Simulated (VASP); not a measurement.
Y5Mg, 6 atoms in the cell. Symmetry: P-62m, No. 189, hexagonal system. Conventional cell: a = 6.091 Å, b = 6.091 Å, c = 5.530 Å, α = 90.00°, β = 90.00°, γ = 120.00°. Y (site symmetry m2m) has 2 Mg at 3.39 Å and 10 Y at 3.39 to 3.58 Å as nearest neighbours. Y (site symmetry -6) has 9 Y at 3.45 to 3.52 Å and 3 Mg at 3.52 Å as nearest neighbours. Mg (site symmetry -62m) is surrounded by 12 Y at 3.39 to 3.52 Å. The cell comes from a database or a generator and needn't be the stable form of this composition. The cell isn't the ideal one: relaxed again under DFT PBE+D3(BJ), scalar-relativistic, plane waves, PAW.

* Program: VASP 6.6.1
* Task: single point
* Functional: PBE
* Dispersion: D3(BJ)
* Potentials or basis: VASP PAW PBE potentials, release 64 (Y_sv, Mg)
* Cutoff: 520 eV
* k mesh: 9 × 9 × 6
* Occupations: gaussian, width 0.1 eV
* Spin: no spin polarisation
* Dipole correction: no
* Further INCAR settings: ALGO = Fast; EDIFF = 1e-06; NBANDS = 38

Potentials or basis: VASP PAW PBE potentials, release 64 (Y_sv, Mg).

The run is started by

```console
$ cat potpaw_PBE.64/Y_sv/POTCAR potpaw_PBE.64/Mg/POTCAR > POTCAR
$ mpirun -np 1 vasp_std > vasp.out
```

Hardware: 1 thread of Intel(R) Xeon(R) Platinum 8488C (Sapphire Rapids), with other jobs on the host.

Q: How long does it take, and how much memory?

A: It took 9.4 min on 1 thread of Intel(R) Xeon(R) Platinum 8488C (Sapphire Rapids), on a shared host, peak memory 0.5 GiB. Counts: scf iterations 21, k points 48.
